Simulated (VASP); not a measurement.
# ScIr (Pm-3m) in VASP: notebook, part 2 of 3

VASP 6.6.1. Earlier steps stand in the parts before.

## 3. Single point, r2SCAN

This run uses another cell than the first one, of 15.93 Å³/atom.

Input file POSCAR:

```
ScIr
1.0
    3.1701573600      0.0000000000      0.0000000000
    0.0000000000      3.1701573600      0.0000000000
    0.0000000000      0.0000000000      3.1701573600
Sc Ir
1 1
Direct
    0.5000000000      0.5000000000      0.5000000000
    0.0000000000      0.0000000000      0.0000000000
```

Input file INCAR.step1:

```
SYSTEM = ScIr
PREC = Accurate ; ENCUT = 620
ISMEAR = -1 ; SIGMA = 0.1
LREAL = .False. ; LASPH = .True.
NELM = 120 ; NBANDS = 21
GGA = PE ; ALGO = Normal
EDIFF = 1E-5 ; LWAVE = .True.
LCHARG = .False. ; GGA_COMPAT = .False.
```

Input file INCAR.step2:

```
SYSTEM = ScIr
PREC = Accurate ; ENCUT = 620
EDIFF = 1E-6 ; ISMEAR = -1
SIGMA = 0.1 ; LREAL = .False.
LASPH = .True. ; NELM = 120
ALGO = Normal ; ISIF = 2
LWAVE = .False. ; LCHARG = .False.
METAGGA = R2SCAN ; LMIXTAU = .True.
NBANDS = 21 ; ISTART = 1
GGA_COMPAT = .False.
```

Input file KPOINTS:

```
Automatic mesh
0
Gamma
  10 10 10
  0 0 0
```

Potentials or basis: VASP PAW PBE potentials, release 64 (Sc_sv, Ir_sv_GW).

On the command line:

```sh
cat potpaw_PBE.64/Sc_sv/POTCAR potpaw_PBE.64/Ir_sv_GW/POTCAR > POTCAR
cp INCAR.step1 INCAR
mpirun -np 1 vasp_std > vasp.out
cp INCAR.step2 INCAR
mpirun -np 1 vasp_std > vasp.out
```

OUTCAR:

```text
SYSTEM = ScIr
   PREC = Accurate
   ENCUT = 620
   EDIFF = 1E-6
   ISMEAR = -1
   LREAL = .False.
   LASPH = .True.
   NELM = 120
   ISIF = 2
   METAGGA = R2SCAN
   ISTART = 1

 ion  position               nearest neighbor table
   1  0.500  0.500  0.500-   2 2.75   2 2.75   2 2.75   2 2.75   2 2.75   2 2.75   2 2.75   2 2.75

   2  0.000  0.000  0.000-   1 2.75   1 2.75   1 2.75   1 2.75   1 2.75   1 2.75   1 2.75   1 2.75

  LATTYP: Found a simple cubic cell.
 ALAT       =     3.1701573600

  Lattice vectors:

 A1 = (   3.1701573600,   0.0000000000,   0.0000000000)
 A2 = (   0.0000000000,   3.1701573600,   0.0000000000)
 A3 = (   0.0000000000,   0.0000000000,   3.1701573600)

Analysis of symmetry for initial positions (statically):
=====================================================================
 Subroutine PRICEL returns:
 Original cell was already a primitive cell.

 Routine SETGRP: Setting up the symmetry group for a
 simple cubic supercell.

 Subroutine GETGRP returns: Found 48 space group operations
 (whereof 48 operations were pure point group operations)
 out of a pool of 48 trial point group operations.

The static configuration has the point symmetry O_h .

Analysis of symmetry for dynamics (positions and initial velocities):
=====================================================================
 Subroutine PRICEL returns:
 Original cell was already a primitive cell.

 Routine SETGRP: Setting up the symmetry group for a
 simple cubic supercell.

 Subroutine GETGRP returns: Found 48 space group operations
 (whereof 48 operations were pure point group operations)
 out of a pool of 48 trial point group operations.

The dynamic configuration has the point symmetry O_h .

 Subroutine INISYM returns: Found 48 space group operations
 (whereof 48 operations are pure point group operations),
 and found     1 'primitive' translations

[... 105 lines left out ...]
   NELECT =      28.0000    total number of electrons
   NUPDOWN=      -1.0000    fix difference up-down
   EMIN   =  10.00;   EMAX   =-10.00  energy-range for DOS
   EFERMI =   0.00;   METHOD = LEGACY
   ISMEAR =    -1;   SIGMA  =   0.10  broadening in eV -4-tet -1-fermi 0-gaus
   EFERMI_NEDOS =   21; number of points for ismear=-14 and -15
   IALGO  =     38    algorithm
   IMIX   =      4    mixing-type and parameters
     AMIX     =   0.40;   BMIX     =  1.00
     AMIX_MAG =   1.60;   BMIX_MAG =  1.00
  volume/ion in A,a.u.               =      15.93       107.50
  Fermi-wavevector in a.u.,A,eV,Ry     =   1.568123  2.963322 33.456843  2.459009
  Thomas-Fermi vector in A             =   2.670201
   LORBIT       =      0    0 simple, 1 ext, 2 COOP (PROOUT), +10 PAW based schemes
   METAGGA = R2SCAN    functional components
   LHFCALC =     F    Hartree Fock is set to
   AEXX    =    0.0000 exact exchange contribution
   IVDW    =     0    specifies the selected vdW correction
   LEPSILON=     F    determine dielectric tensor
   LRPA    =     F    only Hartree local field effects (RPA)
 non-spin polarized calculation
  energy-cutoff  :      620.00
  volume of cell :       31.86
 maximum number of plane-waves:      1141
 NGX is ok and might be reduce to    28
   NGX = 13   NGY = 13   NGZ = 13

 number of electron      28.0000003 magnetization

 Free energy of the ion-electron system (eV)
  ---------------------------------------------------
  ext. energy  EPLUGINS =         0.00000000
  ---------------------------------------------------
  free energy    TOTEN  =       -66.45658517 eV

  energy without entropy =      -66.43253908  energy(sigma->0) =      -66.44456212

 E-fermi :   8.8352     XC(G=0): -13.8194

 val. band max:        8.7304184444   @ k =   0.5000   0.5000   0.2000
 cond. band min:       8.8950992091   @ k =   0.5000   0.4000   0.4000
 fundamental gap:      0.1646807647
 Fermi energy:         8.8352275496

 k-point     1 :       0.0000    0.0000    0.0000
  band No.  band energies     occupation
      1     -85.4861      2.00000
      2     -42.4251      2.00000
      3     -41.7084      2.00000
      4     -41.7084      2.00000
      5     -41.7084      2.00000
      6     -19.9852      2.00000
[... 565 lines left out ...]
     20      15.0174      0.00000
     21      20.5967      0.00000

 [... further k-points ...]
[... 5 lines left out ...]
  --------------------------------------------------------------------------------------
  -------------------------------------------------------------------------------------
  Total        1.6712161      1.6712161      1.6712161      0.0000000      0.0000000     -0.0000000
  in kB       84.0428434     84.0428434     84.0428434      0.0000000      0.0000000     -0.0000000
  external PRESSURE =      84.0428434 kB  Pullay stress =       0.0000000 kB

 VOLUME and BASIS-vectors are now :
 -----------------------------------------------------------------------------
  energy-cutoff  :      620.00
  volume of cell :       31.86
      direct lattice vectors                 reciprocal lattice vectors
     3.170157360  0.000000000  0.000000000     0.315441755  0.000000000  0.000000000
     0.000000000  3.170157360  0.000000000     0.000000000  0.315441755  0.000000000
     0.000000000  0.000000000  3.170157360     0.000000000  0.000000000  0.315441755

 POSITION                                       TOTAL-FORCE (eV/Angst)
 -----------------------------------------------------------------------------------
      1.58508      1.58508      1.58508         0.000000      0.000000      0.000000
      0.00000      0.00000      0.00000         0.000000      0.000000      0.000000
 -----------------------------------------------------------------------------------
    total drift:                                0.000000      0.000000      0.000000

  FREE ENERGIE OF THE ION-ELECTRON SYSTEM (eV)
  ---------------------------------------------------
  free  energy   TOTEN  =       -66.4565851671 eV

  energy  without entropy=      -66.4325390763  energy(sigma->0) =      -66.44456212
```

OSZICAR.step1:

```text
N       E                     dE             d eps       ncg     rms          rms(c)
DAV:   1     0.442875059521E+03    0.44288E+03   -0.17141E+04  2416   0.177E+03
DAV:   2     0.163310790654E+02   -0.42654E+03   -0.41497E+03  2529   0.559E+02
DAV:   3    -0.182827666741E+02   -0.34614E+02   -0.31382E+02  3477   0.164E+02
DAV:   4    -0.194469582101E+02   -0.11642E+01   -0.11583E+01  3092   0.304E+01
DAV:   5    -0.194632907804E+02   -0.16333E-01   -0.16329E-01  3091   0.331E+00    0.742E+01
DAV:   6    -0.181568227238E+02    0.13065E+01   -0.11394E+01  3036   0.183E+01    0.427E+01
DAV:   7    -0.186252290279E+02   -0.46841E+00   -0.10477E+01  3141   0.266E+01    0.177E+01
DAV:   8    -0.176499396434E+02    0.97529E+00   -0.60828E+00  3198   0.187E+01    0.439E+00
DAV:   9    -0.176198074362E+02    0.30132E-01   -0.23510E-01  3484   0.391E+00    0.104E+00
DAV:  10    -0.176200029197E+02   -0.19548E-03   -0.60692E-03  2753   0.585E-01    0.422E-01
DAV:  11    -0.176198494841E+02    0.15344E-03   -0.36427E-03  3166   0.716E-01    0.102E-01
DAV:  12    -0.176197038064E+02    0.14568E-03   -0.36773E-04  3147   0.230E-01    0.308E-02
DAV:  13    -0.176196972281E+02    0.65783E-05   -0.11414E-05  2004   0.430E-02
   1 F= -.17619697E+02 E0= -.17606248E+02  d E =-.268989E-01
```

It took 2.9 min on 1 thread of AMD EPYC 7R13 (Zen 3), shared host; peak memory 0.18 GiB.

What came out:

```yaml
Free_energy: -66.4566 eV
Pressure: 8.4 GPa
Band_gap_on_the_k_mesh: zero (bands 14 and 15 overlap by 0.63 eV)
```

Levels at points of the mesh, in eV from the Fermi level:
| k point | band 12 | band 13 | band 14 | band 15 | band 16 | band 17 |
| --- | --- | --- | --- | --- | --- | --- |
| (0.00, 0.00, 0.00) | -2.14 | -2.14 | -2.14 | 2.57 | 2.57 | 4.71 |
| (0.50, 0.00, 0.00) | -2.65 | -2.65 | -1.53 | 0.25 | 0.52 | 1.80 |
| (0.50, 0.50, 0.00) | -3.63 | -0.24 | 0.42 | 0.80 | 0.80 | 3.10 |
| (0.50, 0.50, 0.50) | -1.25 | -1.25 | -1.25 | -0.15 | -0.15 | 4.84 |

Caveat: the cell stands under pressure; the PAW data sets were made with another functional, which shifts forces and pressure a little; spin-orbit coupling is left out, which moves the levels of the heavy elements.

## 4. Relaxation of the atoms, r2SCAN

This run uses another cell than the first one, of 16.59 Å³/atom.

Input file POSCAR:

```
ScIr
1.0
    3.2135895700      0.0000000000      0.0000000000
    0.0000000000      3.2135895700      0.0000000000
    0.0000000000      0.0000000000      3.2135895700
Sc Ir
1 1
Direct
    0.5000000000      0.5000000000      0.5000000000
    0.0000000000      0.0000000000      0.0000000000
```

Input file INCAR.step1:

```
ALGO     = Normal         # electronic algorithm
EDIFF    = 1E-4           # SCF threshold, eV
ENCUT    = 520            # plane-wave cutoff, eV
GGA      = PE             # functional
ISMEAR   = -1             # smearing method
LASPH    = T              # aspherical terms in the spheres
LCHARG   = F              # write CHGCAR
LREAL    = F              # projectors in reciprocal space
LWAVE    = T              # write WAVECAR
NELM     = 100            # most SCF steps
PREC     = Accurate       # precision mode
SIGMA    = 0.1            # smearing width, eV
```

Input file INCAR.step2:

```
ALGO     = Normal         # electronic algorithm
EDIFF    = 1E-6           # SCF threshold, eV
EDIFFG   = -0.01          # ionic threshold
ENCUT    = 520            # plane-wave cutoff, eV
IBRION   = 2              # ionic algorithm
ISIF     = 2              # what is computed and relaxed
ISMEAR   = -1             # smearing method
ISTART   = 1            
LASPH    = T              # aspherical terms in the spheres
LCHARG   = F              # write CHGCAR
LMIXTAU  = T            
LREAL    = F              # projectors in reciprocal space
LWAVE    = F              # write WAVECAR
METAGGA  = R2SCAN         # meta-GGA
NELM     = 100            # most SCF steps
NSW      = 50             # ionic steps
PREC     = Accurate       # precision mode
SIGMA    = 0.1            # smearing width, eV
```

Input file KPOINTS:

```
k-points
0
Gamma
  10 10 10
```

Potentials or basis: VASP PAW PBE potentials, release 64 (Sc_sv, Ir).

On the command line:

```sh
cat potpaw_PBE.64/Sc_sv/POTCAR potpaw_PBE.64/Ir/POTCAR > POTCAR
cp INCAR.step1 INCAR
mpirun -np 1 vasp_std > vasp.out
cp INCAR.step2 INCAR
mpirun -np 1 vasp_std > vasp.out
```

Run time: 28 s. Hardware: 1 thread of Intel Xeon 6975P-C (Granite Rapids), shared host; peak memory 0.17 GiB.

Results (log left out):

```yaml
Free_energy: -66.0126 eV
Pressure_after_relaxing: 0.8 GPa
Band_gap_on_the_k_mesh: zero (bands 10 and 11 overlap by 0.59 eV)
```

Final structure:
```yaml
crystal:
  lattice:
    - [3.21359, 0.00000, 0.00000]
    - [0.00000, 3.21359, 0.00000]
    - [0.00000, 0.00000, 3.21359]
  atoms:
    - { symbol: Sc, position: [0.50000, 0.50000, 0.50000] }
    - { symbol: Ir, position: [0.00000, 0.00000, 0.00000] }
```

Levels at points of the mesh, in eV from the Fermi level:
```csv
k point,band 8,band 9,band 10,band 11,band 12,band 13
"(0.00, 0.00, 0.00)",-2.00,-2.00,-2.00,2.53,2.53,4.55
"(0.50, 0.00, 0.00)",-2.50,-2.50,-1.43,0.40,0.47,1.84
"(0.50, 0.50, 0.00)",-3.40,-0.22,0.40,0.75,0.75,3.04
"(0.50, 0.50, 0.50)",-1.12,-1.12,-1.12,-0.14,-0.14,4.64
```

Caveat: the relaxation stopped at its first step, so nothing moved; the PAW data sets were made with another functional, which shifts forces and pressure a little; spin-orbit coupling is left out, which moves the levels of the heavy elements.

(Part 2 of 3 ends here.)

The gap in the log of VASP goes by the Fermi energy; the results here count the filled bands.